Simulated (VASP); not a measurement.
# SrNbO3: the relaxed cell at several levels of theory, part 2 of 3

Which functional gives which lattice for SrNbO3? The starting structure is a computed structure from the Materials Project. The first relaxation on each setting starts from this cell expanded by 3 % in volume.

VASP 6.6.1.

Results so far: PBEsol 12.97 Å³ an atom; LDA 12.68 Å³ an atom; PBE 13.40 Å³ an atom.

## 5. Relaxation with PBEsol + D3(BJ)

Level of this step: PBEsol with D3(BJ); plane waves and PAW (Nb_sv, Sr_sv, O) (VASP).

D3 with Becke-Johnson damping keeps a finite attraction at short range. This run starts from the cell of an earlier relaxation, which isn't shown; the restart sets up the plane waves anew.

INCAR reads:

```
SYSTEM = SrNbO3
PREC = Accurate
ENCUT = 520
EDIFF = 1E-06
NELM = 100
ISMEAR = 1
SIGMA = 0.15
LREAL = .FALSE.
ALGO = Normal
GGA = PS
IVDW = 12
NBANDS = 26
LASPH = .TRUE.
LORBIT = 11
LWAVE = .FALSE.
LCHARG = .FALSE.
KPAR = 8
IBRION = 2
NSW = 50
ISIF = 3
EDIFFG = -0.006
```

POSCAR reads:

```
SrNbO3
1.0
    3.9944346516      0.0000000000      0.0000000000
    0.0000000000      3.9944346516      0.0000000000
    0.0000000000      0.0000000000      3.9944346516
Nb Sr O
1 1 3
Direct
    0.0000000000      0.0000000000      0.0000000000
    0.5000000000      0.5000000000      0.5000000000
    0.5000000000      0.0000000000      0.0000000000
    0.0000000000      0.0000000000      0.5000000000
    0.0000000000      0.5000000000      0.0000000000
```

KPOINTS reads:

```
Automatic mesh
0
Gamma
8 8 8
0 0 0
```

PAW data sets: Nb_sv, Sr_sv and O (PBE family, release 64).

On the command line:

```console
> mpirun -np 8 vasp_std
```

The log of the run:

```text
[banner, memory and clock lines left out]
running    8 mpi-ranks, on    1 nodes
[...]
[... a notice as in an earlier step ...]

 [... a notice as in an earlier step ...]

 LDA part: xc-table for (Slater+PW92), standard interpolation
 POSCAR, INCAR and KPOINTS ok, starting setup
[...]
entering main loop
       N       E                     dE             d eps       ncg     rms          rms(c)
DAV:   1     0.362787312731E+03    0.36279E+03   -0.22869E+04  1820   0.157E+03
DAV:   2    -0.222691137039E+02   -0.38506E+03   -0.37792E+03  2230   0.485E+02
DAV:   3    -0.480909232027E+02   -0.25822E+02   -0.25646E+02  2944   0.115E+02
DAV:   4    -0.491412458352E+02   -0.10503E+01   -0.10384E+01  2870   0.190E+01
[...]
DAV:  12    -0.430622386162E+02   -0.19871E-04   -0.14621E-04  2638   0.944E-02    0.172E-02
DAV:  13    -0.430622377670E+02    0.84916E-06   -0.12004E-05  2710   0.297E-02    0.105E-02
DAV:  14    -0.430622368894E+02    0.87762E-06   -0.18152E-06  1812   0.104E-02
   1 F= -.44374976E+02 E0= -.44374381E+02  d E =-.443750E+02
[...]
reached required accuracy - stopping structural energy minimisation
```

It took 6.2 s on 8 MPI ranks of Intel Xeon 6975P-C (Granite Rapids), shared host; peak memory 1.7 GiB.

From OUTCAR (step 5):

```text
 Edisp (eV)   -1.31274

  Total       0.01515     0.01515     0.01515    -0.00000    -0.00000     0.00000
  in kB       0.38078     0.38078     0.38078    -0.00000    -0.00000     0.00000
  external pressure =        0.38 kB  Pullay stress =        0.00 kB

 POSITION                                       TOTAL-FORCE (eV/Angst)
 -----------------------------------------------------------------------------------
      0.00000      0.00000      0.00000         0.000000      0.000000      0.000000
      1.99722      1.99722      1.99722         0.000000      0.000000      0.000000
      1.99722      0.00000      0.00000         0.000000      0.000000      0.000000
      0.00000      0.00000      1.99722         0.000000      0.000000      0.000000
      0.00000      1.99722      0.00000         0.000000      0.000000      0.000000
 -----------------------------------------------------------------------------------
    total drift:                                0.000000     -0.000000      0.000000

  FREE ENERGIE OF THE ION-ELECTRON SYSTEM (eV)
  ---------------------------------------------------
  free  energy   TOTEN  =       -44.3749755878 eV

  energy  without entropy=      -44.3731910128  energy(sigma->0) =      -44.37438073

[... 2 parts as in an earlier step ...]

[... 2 further parts left out ...]
[key lines of the parts left out:]
E-fermi :   8.1733
```

With PBEsol + D3(BJ) the relaxed cell holds 12.747 Å³ an atom, -5.45 % against the starting cell, with a = 3.994 Å. That is -1.72 % from PBEsol.

## 6. Relaxation with r2SCAN

r2SCAN adds the kinetic-energy density, costs more than a GGA and is run with LASPH. This run starts from the cell of an earlier relaxation, which isn't shown; the restart sets up the plane waves anew.

INCAR, as its differences from that of step 5:

```diff
@@ -9,6 +9,5 @@
 ALGO = Normal
-GGA = PS
-IVDW = 12
+METAGGA = R2SCAN
+LASPH = .TRUE.
 NBANDS = 26
-LASPH = .TRUE.
 LORBIT = 11
```

POSCAR, as its differences from that of step 5:

```diff
@@ -2,5 +2,5 @@
 1.0
-    3.9944346516      0.0000000000      0.0000000000
-    0.0000000000      3.9944346516      0.0000000000
-    0.0000000000      0.0000000000      3.9944346516
+    4.0387857578      0.0000000000      0.0000000000
+    0.0000000000      4.0387857578      0.0000000000
+    0.0000000000      0.0000000000      4.0387857578
 Nb Sr O
```

KPOINTS is that of step 5.

On the command line:

```console
> mpirun -np 8 vasp_std
```

The log of the run:

```text
[banner, memory and clock lines left out]
running    8 mpi-ranks, on    1 nodes
[...]
[... a notice as in an earlier step ...]

 [... a notice as in an earlier step ...]

 LDA part: xc-table for (None), standard interpolation
 POSCAR, INCAR and KPOINTS ok, starting setup
[...]
entering main loop
       N       E                     dE             d eps       ncg     rms          rms(c)
DAV:   1     0.324293713179E+03    0.32429E+03   -0.23284E+04  1820   0.160E+03
DAV:   2    -0.677657441410E+02   -0.39206E+03   -0.38460E+03  2334   0.497E+02
DAV:   3    -0.945275194725E+02   -0.26762E+02   -0.26584E+02  3014   0.115E+02
DAV:   4    -0.956022094554E+02   -0.10747E+01   -0.10657E+01  2966   0.186E+01
[...]
DAV:  12    -0.734485366699E+02    0.27186E-04   -0.21353E-04  2700   0.120E-01    0.133E-02
DAV:  13    -0.734485382614E+02   -0.15915E-05   -0.14467E-05  2642   0.299E-02    0.413E-03
DAV:  14    -0.734485387039E+02   -0.44247E-06   -0.17223E-06  1840   0.110E-02
   1 F= -.73448539E+02 E0= -.73448057E+02  d E =-.734485E+02
[...]
reached required accuracy - stopping structural energy minimisation
```

It took 16 s on 8 MPI ranks; peak memory 1.7 GiB; 2.1 min of CPU time.

Parts of OUTCAR (step 6):

```text
  Total       -0.0206128     -0.0206128     -0.0206128     -0.0000000      0.0000000     -0.0000000
  in kB       -0.5012975     -0.5012975     -0.5012975     -0.0000000      0.0000000     -0.0000000
  external PRESSURE =      -0.5012975 kB  Pullay stress =       0.0000000 kB

 POSITION                                       TOTAL-FORCE (eV/Angst)
 -----------------------------------------------------------------------------------
      0.00000      0.00000      0.00000         0.000000      0.000000      0.000000
      2.01939      2.01939      2.01939         0.000000      0.000000      0.000000
      2.01939      0.00000      0.00000         0.000000      0.000000      0.000000
      0.00000      0.00000      2.01939         0.000000      0.000000      0.000000
      0.00000      2.01939      0.00000         0.000000      0.000000      0.000000
 -----------------------------------------------------------------------------------
    total drift:                                0.000000     -0.000000      0.000000

  FREE ENERGIE OF THE ION-ELECTRON SYSTEM (eV)
  ---------------------------------------------------
  free  energy   TOTEN  =       -73.4485387039 eV

  energy  without entropy=      -73.4470924743  energy(sigma->0) =      -73.44805663

[... 2 parts as in an earlier step ...]

[... 2 further parts left out ...]
[key lines of the parts left out:]
E-fermi :   8.0607
```

With r2SCAN the relaxed cell holds 13.176 Å³ an atom, -2.26 % against the starting cell, with a = 4.039 Å. That is +1.59 % from PBEsol.

## 7. Relaxation with PBEsol+U (Nb d 2 eV)

The U is chosen by hand, not computed for this crystal, and pushes the named shell towards whole occupations. This run starts from the cell of an earlier relaxation, which isn't shown; the restart sets up the plane waves anew.

INCAR, as its differences from that of step 6:

```diff
@@ -9,5 +9,12 @@
 ALGO = Normal
-METAGGA = R2SCAN
+GGA = PS
+NBANDS = 26
+LDAU = .TRUE.
+LDAUTYPE = 2
+LDAUL = 2 -1 -1
+LDAUU = 2 0 0
+LDAUJ = 0 0 0
+LDAUPRINT = 1
 LASPH = .TRUE.
-NBANDS = 26
+LMAXMIX = 4
 LORBIT = 11
```

POSCAR, as its differences from that of step 6:

```diff
@@ -2,5 +2,5 @@
 1.0
-    4.0387857578      0.0000000000      0.0000000000
-    0.0000000000      4.0387857578      0.0000000000
-    0.0000000000      0.0000000000      4.0387857578
+    4.0307811504      0.0000000000      0.0000000000
+    0.0000000000      4.0307811504      0.0000000000
+    0.0000000000      0.0000000000      4.0307811504
 Nb Sr O
```

KPOINTS is that of step 6.

On the command line:

```console
> mpirun -np 8 vasp_std
```

The log of the run:

```text
[... set-up lines as in an earlier step ...]
 entering main loop
       N       E                     dE             d eps       ncg     rms          rms(c)
DAV:   1     0.360221945796E+03    0.36022E+03   -0.22902E+04  1820   0.157E+03
DAV:   2    -0.220348874330E+02   -0.38226E+03   -0.37397E+03  2364   0.489E+02
DAV:   3    -0.467625835913E+02   -0.24728E+02   -0.24503E+02  2952   0.110E+02
DAV:   4    -0.477844936448E+02   -0.10219E+01   -0.10136E+01  2886   0.192E+01
[...]
DAV:  13    -0.413505433323E+02    0.46266E-06   -0.13253E-05  2896   0.350E-02    0.141E-02
DAV:  14    -0.413505421527E+02    0.11796E-05   -0.27832E-06  2040   0.111E-02    0.529E-03
DAV:  15    -0.413505419354E+02    0.21722E-06   -0.37624E-07  1516   0.617E-03
   1 F= -.41350542E+02 E0= -.41349902E+02  d E =-.413505E+02
[...]
N       E                     dE             d eps       ncg     rms          rms(c)
DAV:   1    -0.413507577734E+02   -0.21562E-03   -0.67895E-03  2452   0.770E-01    0.113E-01
[...]
DAV:   4    -0.413505353411E+02   -0.58525E-06   -0.35483E-05  3032   0.288E-02    0.162E-02
DAV:   5    -0.413505378842E+02   -0.25432E-05   -0.18456E-06  1864   0.972E-03    0.104E-02
DAV:   6    -0.413505411470E+02   -0.32627E-05   -0.66390E-06  3032   0.127E-02    0.249E-03
DAV:   7    -0.413505411667E+02   -0.19738E-07   -0.20474E-07  1112   0.371E-03
   2 F= -.41350541E+02 E0= -.41349902E+02  d E =0.768745E-06
 trial-energy change:    0.000001  1 .order    0.000002   -0.000029    0.000033
 step:   0.4688(harm=  0.4688)  dis= 0.00000  next Energy=   -41.350549 (dE=-0.682E-05)
[...]
N       E                     dE             d eps       ncg     rms          rms(c)
DAV:   1    -0.413506118029E+02   -0.70656E-04   -0.19094E-03  2408   0.408E-01    0.603E-02
DAV:   2    -0.413505620496E+02    0.49753E-04   -0.20515E-04  2398   0.106E-01    0.226E-02
DAV:   3    -0.413505508716E+02    0.11178E-04   -0.31384E-05  3088   0.503E-02    0.100E-02
DAV:   4    -0.413505504458E+02    0.42580E-06   -0.10065E-05  2922   0.157E-02    0.846E-03
DAV:   5    -0.413505503025E+02    0.14325E-06   -0.42804E-07  1198   0.520E-03
   3 F= -.41350550E+02 E0= -.41349911E+02  d E =-.836709E-05
[...]
reached required accuracy - stopping structural energy minimisation
```

The job ended after 11 s (8 MPI ranks; peak memory 1.7 GiB; 84 s of CPU time).

Parts of OUTCAR (step 7):

```text
  Total        0.0071815      0.0071815      0.0071815      0.0000000     -0.0000000      0.0000000
  in kB        0.1757702      0.1757702      0.1757702      0.0000000     -0.0000000      0.0000000
  external PRESSURE =       0.1757702 kB  Pullay stress =       0.0000000 kB

 POSITION                                       TOTAL-FORCE (eV/Angst)
 -----------------------------------------------------------------------------------
      0.00000      0.00000      0.00000        -0.000000     -0.000000      0.000000
      2.01510      2.01510      2.01510         0.000000      0.000000      0.000000
      2.01510      0.00000      0.00000        -0.000000      0.000000      0.000000
      0.00000     -0.00000      2.01510        -0.000000      0.000000      0.000000
     -0.00000      2.01510      0.00000        -0.000000      0.000000      0.000000
 -----------------------------------------------------------------------------------
    total drift:                                0.000000     -0.000000      0.000000

  FREE ENERGIE OF THE ION-ELECTRON SYSTEM (eV)
  ---------------------------------------------------
  free  energy   TOTEN  =       -41.3505503025 eV

  energy  without entropy=      -41.3486311622  energy(sigma->0) =      -41.34991059

[... 2 parts as in an earlier step ...]

[... 2 further parts left out ...]
[key lines of the parts left out:]
E-fermi :   8.0659
```

With PBEsol+U (Nb d 2 eV) the relaxed cell holds 13.092 Å³ an atom, -2.88 % against the starting cell, with a = 4.030 Å. That is +0.94 % from PBEsol.

## 8. Relaxation with LDA+U (Nb d 2 eV)

This run starts from the cell of an earlier relaxation, which isn't shown; the restart sets up the plane waves anew.

INCAR, as its differences from that of step 7:

```diff
@@ -9,3 +9,3 @@
 ALGO = Normal
-GGA = PS
+GGA = CA
 NBANDS = 26
```

POSCAR, as its differences from that of step 7:

```diff
@@ -2,5 +2,5 @@
 1.0
-    4.0307811504      0.0000000000      0.0000000000
-    0.0000000000      4.0307811504      0.0000000000
-    0.0000000000      0.0000000000      4.0307811504
+    3.9993032107      0.0000000000      0.0000000000
+    0.0000000000      3.9993032107      0.0000000000
+    0.0000000000      0.0000000000      3.9993032107
 Nb Sr O
```

KPOINTS is that of step 7.

PAW data sets: Nb_sv, Sr_sv and O (LDA family, release 64).

On the command line:

```console
> mpirun -np 8 vasp_std
```

The log of the run:

```text
[... set-up lines as in an earlier step ...]
 entering main loop
       N       E                     dE             d eps       ncg     rms          rms(c)
DAV:   1     0.381043780158E+03    0.38104E+03   -0.22474E+04  1820   0.157E+03
DAV:   2    -0.195767905688E+02   -0.40062E+03   -0.39132E+03  2312   0.523E+02
DAV:   3    -0.492544587507E+02   -0.29678E+02   -0.29462E+02  3032   0.123E+02
DAV:   4    -0.503800647594E+02   -0.11256E+01   -0.11110E+01  2928   0.198E+01
[...]
DAV:  12    -0.435582776844E+02    0.36198E-05   -0.17459E-04  2600   0.987E-02    0.158E-02
DAV:  13    -0.435582770433E+02    0.64105E-06   -0.19412E-05  2700   0.407E-02    0.910E-03
DAV:  14    -0.435582770387E+02    0.46402E-08   -0.85484E-07  1694   0.691E-03
   1 F= -.43558277E+02 E0= -.43557625E+02  d E =-.435583E+02
[...]
reached required accuracy - stopping structural energy minimisation
```

Elapsed: 4.8 s, on 8 MPI ranks; peak memory 1.5 GiB.

OUTCAR, selected parts (step 8):

```text
  Total        0.0070351      0.0070351      0.0070351      0.0000000      0.0000000      0.0000000
  in kB        0.1762085      0.1762085      0.1762085      0.0000000      0.0000000      0.0000000
  external PRESSURE =       0.1762085 kB  Pullay stress =       0.0000000 kB

 POSITION                                       TOTAL-FORCE (eV/Angst)
 -----------------------------------------------------------------------------------
      0.00000      0.00000      0.00000         0.000000      0.000000      0.000000
      1.99965      1.99965      1.99965         0.000000      0.000000      0.000000
      1.99965      0.00000      0.00000         0.000000      0.000000      0.000000
      0.00000      0.00000      1.99965         0.000000      0.000000      0.000000
      0.00000      1.99965      0.00000         0.000000      0.000000      0.000000
 -----------------------------------------------------------------------------------
    total drift:                                0.000000     -0.000000      0.000000

  FREE ENERGIE OF THE ION-ELECTRON SYSTEM (eV)
  ---------------------------------------------------
  free  energy   TOTEN  =       -43.5582770387 eV

  energy  without entropy=      -43.5563205065  energy(sigma->0) =      -43.55762486

[... 2 parts as in an earlier step ...]

[... 2 further parts left out ...]
[key lines of the parts left out:]
E-fermi :   8.1822
```

With LDA+U (Nb d 2 eV) the relaxed cell holds 12.793 Å³ an atom, -5.10 % against the starting cell, with a = 3.999 Å. That is -1.36 % from PBEsol.

(Part 2 of 3 ends here.)

[Lines on the potential files, build, host, timing and source positions are cut from VASP's logs without a mark.]

[Logs are printed without paths, hosts, clocks, repeated set-up lines and the standing remarks that a program may print on its own settings, such as how far it seeks lower states.]

[Hosts, paths, dates, database ids (printed as entryN), source tags and the programs' standing remarks are cut or masked in the printed files.]
